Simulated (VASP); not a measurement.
# LiPb (P4/mmm) in VASP: a series of runs

Runs on LiPb. Level: PBEsol. Tasks: single point.

All numbers are computed with VASP 6.6.1; they aren't measurements. Logs are shortened: lines on timing, memory, paths and dates and some standing lists are left out, and cuts for length are marked.

### Step 1. The cell of the first run

Symmetry: P4/mmm, No. 123, tetragonal system. Conventional cell: a = 3.416 Å, b = 3.416 Å, c = 3.628 Å, α = 90.00°, β = 90.00°, γ = 90.00°. Li (site symmetry 4/mmm) has 8 Pb at 3.02 Å and 6 Li at 3.42 to 3.63 Å within 4.0 Å. Within 4.0 Å of Pb (site symmetry 4/mmm) lie 8 Li at 3.02 Å and 6 Pb at 3.42 to 3.63 Å.

### Step 2. Single point, PBEsol (strain -0.030 along x and y, +0.030 along z)

The input, INCAR:

```
ALGO = Fast ; EDIFF = 1E-6
ENCUT = 520 ; GGA = PS
ISIF = 2 ; ISMEAR = 0
LASPH = T ; LCHARG = F
LREAL = F ; LWAVE = F
NBANDS = 16 ; NELM = 80
PREC = Accurate ; SIGMA = 0.15
```

The input, KPOINTS:

```
k-points
0
Gamma
  14 14 14
```

The input, POSCAR:

```
LiPb
1.0
    3.4163400000      0.0000000000      0.0000000000
    0.0000000000      3.4163400000      0.0000000000
    0.0000000000      0.0000000000      3.6276600000
Li Pb
1 1
Direct
    0.5000000000      0.5000000000      0.5000000000
    0.0000000000      0.0000000000      0.0000000000
```

Potentials or basis: VASP PAW PBE potentials, release 64 (Li_sv, Pb_d).

On the command line:

```console
$ cat potpaw_PBE.64/Li_sv/POTCAR potpaw_PBE.64/Pb_d/POTCAR > POTCAR
$ mpirun -np 1 vasp_std > vasp.out
```

OUTCAR:

```text
EDIFF = 1E-6
   ENCUT = 520
   GGA = PS
   ISIF = 2
   ISMEAR = 0
   LASPH = T
   LREAL = F
   NELM = 80
   PREC = Accurate

 ion  position               nearest neighbor table
   1  0.500  0.500  0.500-   2 3.02   2 3.02   2 3.02   2 3.02   2 3.02   2 3.02   2 3.02   2 3.02

   2  0.000  0.000  0.000-   1 3.02   1 3.02   1 3.02   1 3.02   1 3.02   1 3.02   1 3.02   1 3.02

  LATTYP: Found a simple tetragonal cell.
 ALAT       =     3.4163400000
 C/A-ratio  =     1.0618556701

  Lattice vectors:

 A1 = (   3.4163400000,   0.0000000000,   0.0000000000)
 A2 = (   0.0000000000,   3.4163400000,   0.0000000000)
 A3 = (   0.0000000000,   0.0000000000,   3.6276600000)

Analysis of symmetry for initial positions (statically):
=====================================================================
 Subroutine PRICEL returns:
 Original cell was already a primitive cell.

 Routine SETGRP: Setting up the symmetry group for a
 simple tetragonal supercell.

 Subroutine GETGRP returns: Found 16 space group operations
 (whereof 16 operations were pure point group operations)
 out of a pool of 16 trial point group operations.

The static configuration has the point symmetry D_4h.

Analysis of symmetry for dynamics (positions and initial velocities):
=====================================================================
 Subroutine PRICEL returns:
 Original cell was already a primitive cell.

 Routine SETGRP: Setting up the symmetry group for a
 simple tetragonal supercell.

 Subroutine GETGRP returns: Found 16 space group operations
 (whereof 16 operations were pure point group operations)
 out of a pool of 16 trial point group operations.

The dynamic configuration has the point symmetry D_4h.

 Subroutine INISYM returns: Found 16 space group operations
 (whereof 16 operations are pure point group operations),
 and found     1 'primitive' translations

----------------------------------------------------------------------------------------

                                     Primitive cell

  volume of cell :      42.3398

  direct lattice vectors                    reciprocal lattice vectors
     3.416340000  0.000000000  0.000000000     0.292710913  0.000000000  0.000000000
     0.000000000  3.416340000  0.000000000     0.000000000  0.292710913  0.000000000
     0.000000000  0.000000000  3.627660000     0.000000000  0.000000000  0.275659792
[... 83 lines left out ...]
   NELM   =     80;   NELMIN=  2; NELMDL= -5     # of ELM steps
   EDIFF  = 0.1E-05   stopping-criterion for ELM
   LREAL  =      F    real-space projection
   EDIFFG = 0.1E-04   stopping-criterion for IOM
   NSW    =      0    number of steps for IOM
   IBRION =     -1    ionic relax: 0-MD 1-quasi-New 2-CG
   NFREE  =      0    steps in history (QN), initial steepest desc. (CG)
   ISIF   =      2    stress and relaxation
   ISYM   =      2    0-nonsym 1-usesym 2-fastsym
   POTIM  = 0.5000    time-step for ionic-motion
   TEBEG  =    0.0;   TEEND  =   0.0 temperature during run
   PSTRESS=    0.0 pullay stress
   NELECT =      17.0000    total number of electrons
   NUPDOWN=      -1.0000    fix difference up-down
   EMIN   =  10.00;   EMAX   =-10.00  energy-range for DOS
   EFERMI =   0.00;   METHOD = LEGACY
   ISMEAR =     0;   SIGMA  =   0.15  broadening in eV -4-tet -1-fermi 0-gaus
   EFERMI_NEDOS =   21; number of points for ismear=-14 and -15
   IALGO  =     68    algorithm
   IMIX   =      4    mixing-type and parameters
     AMIX     =   0.40;   BMIX     =  1.00
     AMIX_MAG =   1.60;   BMIX_MAG =  1.00
  volume/ion in A,a.u.               =      21.17       142.86
  Fermi-wavevector in a.u.,A,eV,Ry     =   1.207744  2.282305 19.846078  1.458646
  Thomas-Fermi vector in A             =   2.343373
   LORBIT       =      0    0 simple, 1 ext, 2 COOP (PROOUT), +10 PAW based schemes
   GGA     = PS    functional components
   LHFCALC =     F    Hartree Fock is set to
   AEXX    =    0.0000 exact exchange contribution
   IVDW    =     0    specifies the selected vdW correction
   LEPSILON=     F    determine dielectric tensor
   LRPA    =     F    only Hartree local field effects (RPA)
 non-spin polarized calculation
 RMM-DIIS sequential band-by-band and
 Gauss-broadening in eV      SIGMA  =   0.15
  energy-cutoff  :      520.00
  volume of cell :       42.34
 maximum number of plane-waves:      1160
 NGX is ok and might be reduce to    28
   NGX = 13   NGY = 13   NGZ = 13

 number of electron      16.9999987 magnetization

 Free energy of the ion-electron system (eV)
  ---------------------------------------------------
  ext. energy  EPLUGINS =         0.00000000
  ---------------------------------------------------
  free energy    TOTEN  =        -6.54838996 eV

  energy without entropy =       -6.54100638  energy(sigma->0) =       -6.54469817

 E-fermi :   5.8245     XC(G=0):  -9.7606

 val. band max:        5.8185069659   @ k =   0.4286   0.2857   0.2857
 cond. band min:       5.8776253944   @ k =   0.1429   0.0000   0.1429
 fundamental gap:      0.0591184285
 Fermi energy:         5.8244886255

 k-point     1 :       0.0000    0.0000    0.0000
  band No.  band energies     occupation
      1     -40.1396      2.00000
      2     -11.0814      2.00000
      3     -11.0135      2.00000
      4     -10.7611      2.00000
      5     -10.7611      2.00000
      6     -10.7363      2.00000
[... 433 lines left out ...]
      3     -10.8747      2.00000
      4     -10.8473      2.00000
      5     -10.7953      2.00000
      6     -10.7777      2.00000
[... 8 lines left out ...]
     15      17.8529      0.00000
     16      18.9598      0.00000

 [... further k-points ...]

------------------------ aborting loop because EDIFF is reached ----------------------------------------

  FORCE on cell =-STRESS in cart. coord.  units (eV):
  Direction    XX          YY          ZZ          XY          YZ          ZX
  --------------------------------------------------------------------------------------
  -------------------------------------------------------------------------------------
  Total        0.3729505      0.3729505     -0.1002081      0.0000000      0.0000000      0.0000000
  in kB       14.1127948     14.1127948     -3.7919681      0.0000000      0.0000000      0.0000000
  external PRESSURE =       8.1445405 kB  Pullay stress =       0.0000000 kB

 VOLUME and BASIS-vectors are now :
 -----------------------------------------------------------------------------
  energy-cutoff  :      520.00
  volume of cell :       42.34
      direct lattice vectors                 reciprocal lattice vectors
     3.416340000  0.000000000  0.000000000     0.292710913  0.000000000  0.000000000
     0.000000000  3.416340000  0.000000000     0.000000000  0.292710913  0.000000000
     0.000000000  0.000000000  3.627660000     0.000000000  0.000000000  0.275659792

 POSITION                                       TOTAL-FORCE (eV/Angst)
 -----------------------------------------------------------------------------------
      1.70817      1.70817      1.81383         0.000000      0.000000      0.000000
      0.00000      0.00000      0.00000         0.000000      0.000000      0.000000
 -----------------------------------------------------------------------------------
    total drift:                               -0.000000      0.000000      0.000000

  FREE ENERGIE OF THE ION-ELECTRON SYSTEM (eV)
  ---------------------------------------------------
  free  energy   TOTEN  =        -6.5483899625 eV

  energy  without entropy=       -6.5410063768  energy(sigma->0) =       -6.54469817
```

It took 1.8 min on 1 thread of Intel Xeon 6975P-C (Granite Rapids), shared host; peak memory 0.29 GiB.

Results:

```
Free energy            : -6.5484 eV
Band gap on the k mesh : zero (an odd number of electrons rules out a gap without spin polarisation)
```

Caveat: the cell differs from its parent crystal (strain -0.030 along x and y, +0.030 along z); the cutoff is under 1.25 times the usual one of these potentials, so pressure, stress and relaxed cells hold a basis-set (Pulay) error; the PAW data sets were made with another functional, which shifts forces and pressure a little; spin-orbit coupling is left out, which moves the levels of the heavy elements.

### Step 3. Single point, PBEsol (strain +0.000 along x and y, -0.030 along z)

The input, INCAR:

```
PREC = Accurate
ENCUT = 520
EDIFF = 1E-7
ISMEAR = 0
SIGMA = 0.15
LREAL = False
LASPH = True
NELM = 100
ALGO = Fast
ISIF = 2
LWAVE = False
LCHARG = True
GGA = PS
LELF = True
LVHAR = True
NBANDS = 16
```

The input, KPOINTS:

```
regular mesh
0
Gamma
  14 14 14
```

The input, POSCAR:

```
LiPb
1.0
    3.5220000000      0.0000000000      0.0000000000
    0.0000000000      3.5220000000      0.0000000000
    0.0000000000      0.0000000000      3.4163400000
Li Pb
1 1
Direct
    0.5000000000      0.5000000000      0.5000000000
    0.0000000000      0.0000000000      0.0000000000
```

Potentials or basis: VASP PAW PBE potentials, release 64 (Li_sv, Pb_d).

On the command line:

```console
$ cat potpaw_PBE.64/Li_sv/POTCAR potpaw_PBE.64/Pb_d/POTCAR > POTCAR
$ mpirun -np 1 vasp_std > vasp.out
```

Run time: 3 min. Hardware: 1 thread of Intel Xeon 6975P-C (Granite Rapids), shared host; peak memory 0.3 GiB.

It converged, with:

```
Free energy            : -6.5568 eV
Band gap on the k mesh : zero (an odd number of electrons rules out a gap without spin polarisation)
```

Levels at points of the mesh, in eV from the Fermi level:
```
           k point  band 7  band 8  band 9  band 10  band 11  band 12
(0.00, 0.00, 0.00)  -10.75    2.09    2.09     2.80     5.73     6.37
(0.50, 0.00, 0.00)   -9.22   -4.15    4.47     5.20     6.27     7.21
(0.50, 0.50, 0.00)   -7.49   -2.99   -2.99     2.24     7.12     8.87
(0.00, 0.00, 0.50)   -8.95   -4.13    4.71     4.71     6.03     7.37
(0.50, 0.00, 0.50)   -7.21   -2.96   -2.79     2.40     6.62     8.40
(0.50, 0.50, 0.50)   -5.61   -0.82   -0.55    -0.55     2.48     2.54
```

Caveat: the cell differs from its parent crystal (strain +0.000 along x and y, -0.030 along z); the cutoff is under 1.25 times the usual one of these potentials, so pressure, stress and relaxed cells hold a basis-set (Pulay) error; the PAW data sets were made with another functional, which shifts forces and pressure a little; spin-orbit coupling is left out, which moves the levels of the heavy elements.

(Part 1 of 2 ends here.)

The gap in the log of VASP goes by the Fermi energy; the results here count the filled bands.